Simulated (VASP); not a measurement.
**YVO4 (Wakefieldite-(Y)): what each functional gives, and what it costs**

How far up the ladder of functionals must one climb to get the gap of YVO4 (Wakefieldite-(Y)) right? The levels: LDA, PBEsol, r2SCAN, TB-mBJ, BLYP, SCAN and HSE06. The start is a cell from a database of measured crystal structures.

Main program and level: VASP 6.6.1; LDA, spin-polarised from a ferromagnetic start; plane waves and PAW (Y_sv, V_sv, O), in the first sound run; inputs show where later runs differ.

**What experiment says.**

“The electronic structure of zircon-type orthovanadates: Effects of high-pressure and cation substitution” (2012, arxiv:1201.5248) reports for YVO4, zircon, by optical absorption and reflectance (flux-grown single crystal): band gap (direct gap at ambient pressure) 3.8 eV [experimental value restated in the paper's theory part; optical absorption edge].

This is a report of a sequence of runs, with most program output left out.

## 1. The starting structure

It takes space group I4_1/amd (No. 141, tetragonal). Conventional cell: a = 7.118 Å, b = 7.118 Å, c = 6.289 Å, α = 90.00°, β = 90.00°, γ = 90.00°. Nearest to Y lie 8 O at 2.30 to 2.43 Å. Nearest to V lie 4 O at 1.71 Å. Nearest to O lie 1 V at 1.71 Å and 2 Y at 2.30 to 2.43 Å. Farther neighbours and most contacts between anions are not listed.

Structure file:

```xyz
12
Lattice="-3.5591 3.5591 3.1446 3.5591 -3.5591 3.1446 3.5591 3.5591 -3.1446" Properties=species:S:1:pos:R:3 pbc="T T T"
Y     0.0000    3.5591    1.5723
Y     0.0000    0.0000    0.0000
V     0.0000    0.0000    3.1446
V     3.5591    0.0000    1.5723
O     0.0000    1.3112    2.0491
O     2.2480    0.0000    0.4767
O     3.5591    2.2480   -1.0956
O     4.8703    0.0000    0.4767
O     3.5591   -1.3112    2.6679
O     2.2480    3.5591    1.0956
O     3.5591    1.3112    2.6679
O     1.3112    0.0000    4.2402
```

## 2. Bands with LDA

Levels along the symmetry lines show where the bands peak and cross; KPOINTS_OPT computes them in the converged potential. LDA, the lowest rung, knows the local density alone.

Contents of INCAR:

```
SYSTEM = YVO4
PREC = Accurate
ENCUT = 520
EDIFF = 1E-06
NELM = 100
ISMEAR = 0
SIGMA = 0.02
LREAL = .FALSE.
ALGO = Normal
GGA = CA
NBANDS = 85
ISPIN = 2
MAGMOM = 0 0 2 2 0 0 0 0 0 0 0 0
LASPH = .TRUE.
LMAXMIX = 4
LORBIT = 11
LWAVE = .FALSE.
LCHARG = .FALSE.
KPAR = 2
NCORE = 4
```

Contents of POSCAR:

```
YVO4
1.0
   -3.5591500000      3.5591500000      3.1446500000
    3.5591500000     -3.5591500000      3.1446500000
    3.5591500000      3.5591500000     -3.1446500000
Y V O
2 2 8
Direct
    0.7500000000      0.2500000000      0.5000000000
    0.0000000000      0.0000000000      0.0000000000
    0.5000000000      0.5000000000      0.0000000000
    0.2500000000      0.7500000000      0.5000000000
    0.5100000000      0.3258000000      0.1842000000
    0.0758000000      0.3916000000      0.3158000000
    0.1416000000      0.3258000000      0.8158000000
    0.0758000000      0.7600000000      0.6842000000
    0.2400000000      0.9242000000      0.3158000000
    0.6742000000      0.4900000000      0.8158000000
    0.6084000000      0.9242000000      0.6842000000
    0.6742000000      0.8584000000      0.1842000000
```

Contents of KPOINTS:

```
Automatic mesh
0
Gamma
3 3 3
0 0 0
```

Contents of KPOINTS_OPT:

```
Line mode
12
Line-mode
Reciprocal
  0.00000000   0.00000000   0.00000000 GAMMA
  0.00000000   0.00000000   0.50000000 X

  0.00000000   0.00000000   0.50000000 X
 -0.50000000   0.50000000   0.50000000 M

 -0.50000000   0.50000000   0.50000000 M
  0.00000000   0.00000000   0.00000000 GAMMA

  0.00000000   0.00000000   0.00000000 GAMMA
  0.44516056   0.44516056  -0.44516056 Z

  0.44516056   0.44516056  -0.44516056 Z
  0.25000000   0.25000000   0.25000000 P

  0.25000000   0.25000000   0.25000000 P
  0.00000000   0.50000000   0.00000000 N

  0.00000000   0.50000000   0.00000000 N
 -0.44516056   0.55483944   0.44516056 Z1

 -0.44516056   0.55483944   0.44516056 Z1
 -0.50000000   0.50000000   0.50000000 M

  0.00000000   0.00000000   0.50000000 X
  0.25000000   0.25000000   0.25000000 P
```

PAW data sets: Y_sv, V_sv and O (PBE family, release 64).

Run with:

```
$ mpirun -np 8 vasp_std
```

Run time: 16 min. Hardware: 8 MPI ranks of AMD EPYC 7571, shared host; peak memory 2.3 GiB; 1.8 h of CPU time.

The moments of the start collapse, so the state is non-magnetic; other starts or orders were not tried. The PAW data sets were made with PBE, though LDA sets exist; this is a small mismatch. At this level the cell is under a tension of 5.0 GPa, so at these settings it is away from equilibrium.

Numbers from this step:

| Quantity | Value |
| --- | --- |
| SCF cycles | 17 |
| electrons | 96 |
| bands | 85 |
| irreducible k-points | 6 |
| symmetry operations | 16 |
| free energy (TOTEN) | -116.7937 eV |
| Fermi energy | 1.142 eV |
| pressure | -4.972 GPa |
| metallic | no |
| least gap on mesh and path | 2.828 eV |
| least direct gap on mesh and path | 2.828 eV |
| valence top at k | 0.04047, 0.04047, -0.04047 |
| conduction bottom at k | 0, 0, 0 |
| least direct gap at k | 0, 0, 0 |

Both spin channels agree. Electronic bands along the path, in eV, zero at the valence-band top; v1 is the highest filled band, c1 the lowest empty one:

| point | v4 | v3 | v2 | v1 | c1 | c2 | c3 | c4 |
| --- | --- | --- | --- | --- | --- | --- | --- | --- |
| Γ | -0.40 | -0.40 | -0.40 | 0.00 | 2.83 | 3.56 | 3.79 | 3.85 |
| 0.45 of the way | -0.57 | -0.51 | -0.38 | -0.11 | 3.05 | 3.56 | 3.69 | 3.92 |
| X | -0.79 | -0.79 | -0.37 | -0.37 | 3.54 | 3.54 | 3.72 | 3.72 |
| 0.45 of the way | -0.78 | -0.78 | -0.50 | -0.50 | 3.57 | 3.57 | 3.78 | 3.78 |
| M | -0.82 | -0.82 | -0.57 | -0.57 | 3.60 | 3.60 | 3.91 | 3.91 |
| 0.45 of the way | -0.71 | -0.65 | -0.47 | -0.33 | 3.41 | 3.56 | 3.63 | 3.97 |
| Γ | -0.40 | -0.40 | -0.40 | 0.00 | 2.83 | 3.56 | 3.79 | 3.85 |
| 0.45 of the way | -0.83 | -0.18 | -0.18 | -0.07 | 3.38 | 3.67 | 3.70 | 3.78 |
| Z | -0.86 | -0.86 | -0.49 | -0.49 | 3.60 | 3.63 | 3.83 | 3.95 |
| 0.45 of the way | -0.78 | -0.47 | -0.47 | -0.35 | 3.64 | 3.69 | 3.70 | 3.84 |
| P | -0.88 | -0.88 | -0.32 | -0.32 | 3.72 | 3.72 | 3.76 | 3.76 |
| 0.55 of the way | -0.87 | -0.64 | -0.34 | -0.19 | 3.65 | 3.72 | 3.72 | 3.76 |
| N | -0.88 | -0.78 | -0.16 | -0.15 | 3.61 | 3.71 | 3.72 | 3.75 |
| 0.45 of the way | -0.89 | -0.52 | -0.37 | -0.23 | 3.65 | 3.67 | 3.70 | 3.84 |
| Z1 | -0.86 | -0.86 | -0.49 | -0.49 | 3.60 | 3.63 | 3.83 | 3.95 |
| 0.45 of the way | -0.84 | -0.84 | -0.54 | -0.54 | 3.59 | 3.61 | 3.87 | 3.94 |
| M | -0.82 | -0.82 | -0.57 | -0.57 | 3.60 | 3.60 | 3.91 | 3.91 |
| jump to X | -0.79 | -0.79 | -0.37 | -0.37 | 3.54 | 3.54 | 3.72 | 3.72 |
| 0.55 of the way | -0.82 | -0.82 | -0.34 | -0.34 | 3.65 | 3.65 | 3.74 | 3.74 |
| P | -0.88 | -0.88 | -0.32 | -0.32 | 3.72 | 3.72 | 3.76 | 3.76 |

Of the projections kept (Y, V, O), the largest for each band there; the rest of the weight can lie on other orbitals:

| point | v4 | v3 | v2 | v1 | c1 | c2 | c3 | c4 |
| --- | --- | --- | --- | --- | --- | --- | --- | --- |
| Γ | O 0.91 | O 0.91 | O 0.91 | O 1.00 | V 0.82 | V 0.82 | V 0.72 | V 0.70 |
| X | O 0.89 | O 0.89 | O 0.97 | O 0.97 | V 0.77 | V 0.77 | V 0.75 | V 0.75 |
| M | O 0.89 | O 0.89 | O 0.90 | O 0.90 | V 0.77 | V 0.77 | V 0.73 | V 0.73 |
| Γ | O 0.91 | O 0.91 | O 0.91 | O 1.00 | V 0.82 | V 0.82 | V 0.72 | V 0.70 |
| Z | O 0.88 | O 0.88 | O 0.91 | O 0.91 | V 0.76 | V 0.77 | V 0.72 | V 0.74 |
| P | O 0.89 | O 0.89 | O 0.97 | O 0.97 | V 0.71 | V 0.71 | V 0.77 | V 0.77 |

The spin moment in the PAW sphere vanishes on all atoms.

Force by atom:

| atom | x (eV/Å) | y (eV/Å) | z (eV/Å) | size |
| --- | --- | --- | --- | --- |
| Y1 | 0.0000 | 0.0000 | 0.0000 | 0.0000 |
| Y2 | 0.0000 | 0.0000 | 0.0000 | 0.0000 |
| V3 | 0.0000 | 0.0000 | 0.0000 | 0.0000 |
| V4 | 0.0000 | 0.0000 | 0.0000 | 0.0000 |
| O5 | 0.0000 | 0.0306 | -0.0604 | 0.0677 |
| O6 | -0.0306 | 0.0000 | -0.0604 | 0.0677 |
| O7 | 0.0000 | -0.0306 | -0.0604 | 0.0677 |
| O8 | 0.0306 | 0.0000 | -0.0604 | 0.0677 |
| O9 | 0.0000 | -0.0306 | 0.0604 | 0.0677 |
| O10 | -0.0306 | 0.0000 | 0.0604 | 0.0677 |
| O11 | 0.0000 | 0.0306 | 0.0604 | 0.0677 |
| O12 | 0.0306 | 0.0000 | 0.0604 | 0.0677 |

The gap is 2.83 eV, direct. The direct gap lies -0.97 eV from the measured 3.80 eV.

## 3. Bands with PBEsol

This step: PBEsol, spin-polarised from a ferromagnetic start; plane waves and PAW (Y_sv, V_sv, O) (VASP 6.6.1).

PBEsol restores the gradient expansion of exchange and is tuned for the cells of solids.

Edit INCAR of step 2 so:

```diff
@@ -9,3 +9,3 @@
 ALGO = Normal
-GGA = CA
+GGA = PS
 NBANDS = 85
```

POSCAR is that of step 2.

KPOINTS is that of step 2.

KPOINTS_OPT is that of step 2.

Run with:

```
$ mpirun -np 8 vasp_std
```

Elapsed: 17 min, on 8 MPI ranks; peak memory 2.5 GiB; 1.9 h of CPU time.

The PAW data sets were made with PBE, which is usual practice but a small mismatch for other functionals.

This step gave:

```yaml
free_energy_toten: -111.5444 eV
fermi_energy: 1.393 eV
pressure: -0.9674 GPa
least_gap_on_mesh_and_path: 2.891 eV
least_direct_gap_on_mesh_and_path: 2.891 eV
```

Both spin channels agree. The electronic bands at the labelled points (eV, zero at the valence-band top; v1 is the highest filled band, c1 the lowest empty one):

| point | v4 | v3 | v2 | v1 | c1 | c2 | c3 | c4 |
| --- | --- | --- | --- | --- | --- | --- | --- | --- |
| Γ | -0.40 | -0.40 | -0.40 | 0.00 | 2.89 | 3.61 | 3.84 | 3.89 |
| 0.45 of the way | -0.56 | -0.51 | -0.38 | -0.11 | 3.11 | 3.62 | 3.75 | 3.96 |
| X | -0.78 | -0.78 | -0.36 | -0.36 | 3.59 | 3.59 | 3.77 | 3.77 |
| 0.45 of the way | -0.77 | -0.77 | -0.50 | -0.50 | 3.62 | 3.62 | 3.83 | 3.83 |
| M | -0.82 | -0.82 | -0.56 | -0.56 | 3.65 | 3.65 | 3.95 | 3.95 |
| 0.45 of the way | -0.70 | -0.64 | -0.46 | -0.33 | 3.46 | 3.61 | 3.68 | 4.01 |
| Γ | -0.40 | -0.40 | -0.40 | 0.00 | 2.89 | 3.61 | 3.84 | 3.89 |
| 0.45 of the way | -0.83 | -0.17 | -0.17 | -0.06 | 3.43 | 3.72 | 3.74 | 3.83 |
| Z | -0.85 | -0.85 | -0.48 | -0.48 | 3.65 | 3.68 | 3.87 | 3.99 |
| 0.45 of the way | -0.77 | -0.47 | -0.46 | -0.34 | 3.69 | 3.74 | 3.74 | 3.88 |
| P | -0.87 | -0.87 | -0.32 | -0.32 | 3.77 | 3.77 | 3.81 | 3.81 |
| 0.55 of the way | -0.86 | -0.63 | -0.33 | -0.18 | 3.70 | 3.77 | 3.77 | 3.81 |
| N | -0.87 | -0.77 | -0.16 | -0.15 | 3.66 | 3.76 | 3.77 | 3.80 |
| 0.45 of the way | -0.88 | -0.51 | -0.36 | -0.23 | 3.70 | 3.71 | 3.75 | 3.89 |
| Z1 | -0.85 | -0.85 | -0.48 | -0.48 | 3.65 | 3.68 | 3.87 | 3.99 |
| 0.45 of the way | -0.83 | -0.83 | -0.53 | -0.53 | 3.64 | 3.67 | 3.91 | 3.98 |
| M | -0.82 | -0.82 | -0.56 | -0.56 | 3.65 | 3.65 | 3.95 | 3.95 |
| jump to X | -0.78 | -0.78 | -0.36 | -0.36 | 3.59 | 3.59 | 3.77 | 3.77 |
| 0.55 of the way | -0.82 | -0.82 | -0.34 | -0.34 | 3.70 | 3.70 | 3.78 | 3.78 |
| P | -0.87 | -0.87 | -0.32 | -0.32 | 3.77 | 3.77 | 3.81 | 3.81 |

Of the projections kept (Y, V, O), the largest for each band there; the rest of the weight can lie on other orbitals:

| point | v4 | v3 | v2 | v1 | c1 | c2 | c3 | c4 |
| --- | --- | --- | --- | --- | --- | --- | --- | --- |
| Γ | O 0.91 | O 0.92 | O 0.92 | O 1.00 | V 0.82 | V 0.82 | V 0.73 | V 0.70 |
| X | O 0.89 | O 0.89 | O 0.97 | O 0.97 | V 0.77 | V 0.77 | V 0.75 | V 0.75 |
| M | O 0.89 | O 0.89 | O 0.90 | O 0.90 | V 0.77 | V 0.77 | V 0.73 | V 0.73 |
| Γ | O 0.91 | O 0.92 | O 0.92 | O 1.00 | V 0.82 | V 0.82 | V 0.73 | V 0.70 |
| Z | O 0.88 | O 0.88 | O 0.91 | O 0.91 | V 0.77 | V 0.77 | V 0.72 | V 0.75 |
| P | O 0.89 | O 0.89 | O 0.97 | O 0.97 | V 0.71 | V 0.71 | V 0.77 | V 0.77 |

Force by atom:

| atom | x (eV/Å) | y (eV/Å) | z (eV/Å) | size |
| --- | --- | --- | --- | --- |
| Y1 | 0.000 | 0.000 | 0.000 | 0.000 |
| Y2 | 0.000 | 0.000 | 0.000 | 0.000 |
| V3 | 0.000 | 0.000 | 0.000 | 0.000 |
| V4 | 0.000 | 0.000 | 0.000 | 0.000 |
| O5 | 0.000 | 0.150 | -0.112 | 0.187 |
| O6 | -0.150 | 0.000 | -0.112 | 0.187 |
| O7 | 0.000 | -0.150 | -0.112 | 0.187 |
| O8 | 0.150 | 0.000 | -0.112 | 0.187 |
| O9 | 0.000 | -0.150 | 0.112 | 0.187 |
| O10 | -0.150 | 0.000 | 0.112 | 0.187 |
| O11 | 0.000 | 0.150 | 0.112 | 0.187 |
| O12 | 0.150 | 0.000 | 0.112 | 0.187 |

The gap is 2.89 eV, direct. Against LDA that is +0.06 eV; the cost is about the same. The direct gap lies -0.91 eV from the measured 3.80 eV.

## 4. Bands with r2SCAN

This step: r2SCAN, spin-polarised from a ferromagnetic start; plane waves and PAW (Y_sv, V_sv, O) (VASP 6.6.1).

r2SCAN adds the kinetic-energy density, costs more than a GGA and is run with LASPH.

Edit INCAR of step 3 so:

```diff
@@ -9,3 +9,4 @@
 ALGO = Normal
-GGA = PS
+METAGGA = R2SCAN
+LASPH = .TRUE.
 NBANDS = 85
@@ -13,3 +14,2 @@
 MAGMOM = 0 0 2 2 0 0 0 0 0 0 0 0
-LASPH = .TRUE.
 LMAXMIX = 4
```

POSCAR is that of step 3.

KPOINTS is that of step 3.

KPOINTS_OPT is that of step 3.

Run with:

```
$ mpirun -np 8 vasp_std
```

It took 34 min on 8 MPI ranks; peak memory 2.5 GiB.

Both spin channels agree. The electronic bands at the labelled points (eV, zero at the valence-band top; v1 is the highest filled band, c1 the lowest empty one):

| point | v4 | v3 | v2 | v1 | c1 | c2 | c3 | c4 |
| --- | --- | --- | --- | --- | --- | --- | --- | --- |
| Γ | -0.39 | -0.39 | -0.39 | 0.00 | 3.32 | 4.04 | 4.24 | 4.26 |
| 0.45 of the way | -0.55 | -0.50 | -0.38 | -0.11 | 3.53 | 4.04 | 4.16 | 4.32 |
| X | -0.78 | -0.78 | -0.37 | -0.37 | 4.01 | 4.01 | 4.15 | 4.15 |
| 0.45 of the way | -0.77 | -0.77 | -0.49 | -0.49 | 4.04 | 4.04 | 4.21 | 4.21 |
| M | -0.81 | -0.81 | -0.56 | -0.56 | 4.07 | 4.07 | 4.31 | 4.31 |
| 0.45 of the way | -0.70 | -0.63 | -0.46 | -0.32 | 3.86 | 4.03 | 4.10 | 4.37 |
| Γ | -0.39 | -0.39 | -0.39 | 0.00 | 3.32 | 4.04 | 4.24 | 4.26 |
| 0.45 of the way | -0.83 | -0.17 | -0.17 | -0.06 | 3.83 | 4.13 | 4.13 | 4.23 |
| Z | -0.85 | -0.84 | -0.48 | -0.48 | 4.07 | 4.09 | 4.24 | 4.35 |
| 0.45 of the way | -0.76 | -0.46 | -0.46 | -0.34 | 4.10 | 4.13 | 4.15 | 4.25 |
| P | -0.86 | -0.86 | -0.32 | -0.32 | 4.17 | 4.17 | 4.18 | 4.18 |
| 0.55 of the way | -0.84 | -0.62 | -0.32 | -0.18 | 4.08 | 4.17 | 4.18 | 4.18 |
| N | -0.85 | -0.76 | -0.16 | -0.14 | 4.04 | 4.17 | 4.17 | 4.18 |
| 0.45 of the way | -0.87 | -0.50 | -0.35 | -0.23 | 4.09 | 4.13 | 4.16 | 4.25 |
| Z1 | -0.85 | -0.84 | -0.48 | -0.48 | 4.07 | 4.09 | 4.24 | 4.35 |
| 0.45 of the way | -0.83 | -0.83 | -0.53 | -0.53 | 4.06 | 4.08 | 4.28 | 4.34 |
| M | -0.81 | -0.81 | -0.56 | -0.56 | 4.07 | 4.07 | 4.31 | 4.31 |
| jump to X | -0.78 | -0.78 | -0.37 | -0.37 | 4.01 | 4.01 | 4.15 | 4.15 |
| 0.55 of the way | -0.81 | -0.81 | -0.34 | -0.34 | 4.11 | 4.11 | 4.17 | 4.17 |
| P | -0.86 | -0.86 | -0.32 | -0.32 | 4.17 | 4.17 | 4.18 | 4.18 |

Of the projections kept (Y, V, O), the largest for each band there; the rest of the weight can lie on other orbitals:

| point | v4 | v3 | v2 | v1 | c1 | c2 | c3 | c4 |
| --- | --- | --- | --- | --- | --- | --- | --- | --- |
| Γ | O 0.91 | O 0.92 | O 0.92 | O 1.00 | V 0.83 | V 0.83 | V 0.74 | V 0.72 |
| X | O 0.90 | O 0.90 | O 0.97 | O 0.97 | V 0.78 | V 0.78 | V 0.77 | V 0.77 |
| M | O 0.90 | O 0.90 | O 0.90 | O 0.90 | V 0.79 | V 0.79 | V 0.75 | V 0.75 |
| Γ | O 0.91 | O 0.92 | O 0.92 | O 1.00 | V 0.83 | V 0.83 | V 0.74 | V 0.72 |
| Z | O 0.89 | O 0.94 | O 0.91 | O 0.91 | V 0.78 | V 0.79 | V 0.75 | V 0.76 |
| P | O 0.90 | O 0.90 | O 0.97 | O 0.97 | V 0.79 | V 0.79 | V 0.73 | V 0.73 |

The gap is 3.32 eV, direct. Against LDA that is +0.49 eV; this run took 2.1 times the core time. The direct gap lies -0.48 eV from the measured 3.80 eV.

## 5. Bands with TB-mBJ

This step: TB-mBJ, spin-polarised from a ferromagnetic start; plane waves and PAW (Y_sv, V_sv, O) (VASP 6.6.1).

TB-mBJ is a local potential fitted to gaps: it costs far less than a hybrid but gives no energy.

Edit INCAR of step 4 so:

```diff
@@ -4,3 +4,3 @@
 EDIFF = 1E-06
-NELM = 100
+NELM = 150
 ISMEAR = 0
@@ -9,3 +9,3 @@
 ALGO = Normal
-METAGGA = R2SCAN
+METAGGA = MBJ
 LASPH = .TRUE.
```

POSCAR is that of step 4.

KPOINTS is that of step 4.

KPOINTS_OPT is that of step 4.

Run with:

```
$ mpirun -np 8 vasp_std
```

The job ended after 21 min (8 MPI ranks; peak memory 2.6 GiB).

This functional is a potential without an energy, so its energies, forces and stress mean nothing and are not read.

Both spin channels agree. Electronic bands along the path, in eV, zero at the valence-band top; v1 is the highest filled band, c1 the lowest empty one:

| point | v4 | v3 | v2 | v1 | c1 | c2 | c3 | c4 |
| --- | --- | --- | --- | --- | --- | --- | --- | --- |
| Γ | -0.36 | -0.35 | -0.35 | 0.00 | 3.85 | 4.40 | 4.54 | 4.54 |
| 0.45 of the way | -0.49 | -0.45 | -0.34 | -0.09 | 4.01 | 4.40 | 4.48 | 4.58 |
| X | -0.69 | -0.69 | -0.30 | -0.30 | 4.37 | 4.37 | 4.47 | 4.47 |
| 0.45 of the way | -0.69 | -0.69 | -0.42 | -0.42 | 4.38 | 4.38 | 4.50 | 4.50 |
| M | -0.72 | -0.72 | -0.51 | -0.51 | 4.39 | 4.39 | 4.56 | 4.56 |
| 0.45 of the way | -0.59 | -0.57 | -0.41 | -0.27 | 4.26 | 4.38 | 4.42 | 4.61 |
| Γ | -0.36 | -0.35 | -0.35 | 0.00 | 3.85 | 4.40 | 4.54 | 4.54 |
| 0.45 of the way | -0.67 | -0.19 | -0.19 | -0.05 | 4.22 | 4.44 | 4.47 | 4.50 |
| Z | -0.71 | -0.62 | -0.45 | -0.45 | 4.38 | 4.42 | 4.51 | 4.59 |
| 0.45 of the way | -0.61 | -0.43 | -0.41 | -0.27 | 4.41 | 4.44 | 4.47 | 4.53 |
| P | -0.72 | -0.72 | -0.25 | -0.25 | 4.48 | 4.48 | 4.48 | 4.48 |
| 0.55 of the way | -0.73 | -0.49 | -0.30 | -0.14 | 4.42 | 4.45 | 4.48 | 4.50 |
| N | -0.76 | -0.60 | -0.16 | -0.12 | 4.39 | 4.45 | 4.47 | 4.50 |
| 0.45 of the way | -0.70 | -0.48 | -0.28 | -0.22 | 4.41 | 4.42 | 4.48 | 4.53 |
| Z1 | -0.71 | -0.62 | -0.45 | -0.45 | 4.38 | 4.42 | 4.51 | 4.59 |
| 0.45 of the way | -0.71 | -0.70 | -0.49 | -0.49 | 4.38 | 4.40 | 4.54 | 4.58 |
| M | -0.72 | -0.72 | -0.51 | -0.51 | 4.39 | 4.39 | 4.56 | 4.56 |
| jump to X | -0.69 | -0.69 | -0.30 | -0.30 | 4.37 | 4.37 | 4.47 | 4.47 |
| 0.55 of the way | -0.69 | -0.69 | -0.27 | -0.27 | 4.44 | 4.44 | 4.47 | 4.47 |
| P | -0.72 | -0.72 | -0.25 | -0.25 | 4.48 | 4.48 | 4.48 | 4.48 |

Of the projections kept (Y, V, O), the largest for each band there; the rest of the weight can lie on other orbitals:

| point | v4 | v3 | v2 | v1 | c1 | c2 | c3 | c4 |
| --- | --- | --- | --- | --- | --- | --- | --- | --- |
| Γ | O 0.93 | O 0.92 | O 0.92 | O 1.00 | V 0.83 | V 0.84 | V 0.76 | V 0.78 |
| X | O 0.92 | O 0.92 | O 0.98 | O 0.98 | V 0.80 | V 0.80 | V 0.79 | V 0.79 |
| M | O 0.92 | O 0.92 | O 0.91 | O 0.91 | V 0.80 | V 0.80 | V 0.78 | V 0.78 |
| Γ | O 0.93 | O 0.92 | O 0.92 | O 1.00 | V 0.83 | V 0.84 | V 0.76 | V 0.78 |
| Z | O 0.91 | O 0.96 | O 0.92 | O 0.92 | V 0.80 | V 0.81 | V 0.77 | V 0.79 |
| P | O 0.92 | O 0.92 | O 0.98 | O 0.98 | V 0.76 | V 0.76 | V 0.80 | V 0.80 |

The gap is 3.85 eV, direct. Against LDA that is +1.02 eV; this run took 1.3 times the core time. The direct gap lies +0.05 eV from the measured 3.80 eV.

[end of part 1 of 2]

[Lines on the potential files, build, host, timing and source positions are cut from VASP's logs without a mark.]

[Logs are printed without paths, hosts, clocks, repeated set-up lines and the standing remarks that a program may print on its own settings, such as how far it seeks lower states.]

[Hosts, paths, dates, database ids (printed as entryN), source tags and the programs' standing remarks are cut or masked in the printed files.]

[A measured line is paired with the nearest computed mode of its activity, which favours agreement.]

[In band tables of VASP the shares of atoms and orbitals are scaled to a sum of 1 inside the atoms' spheres.]
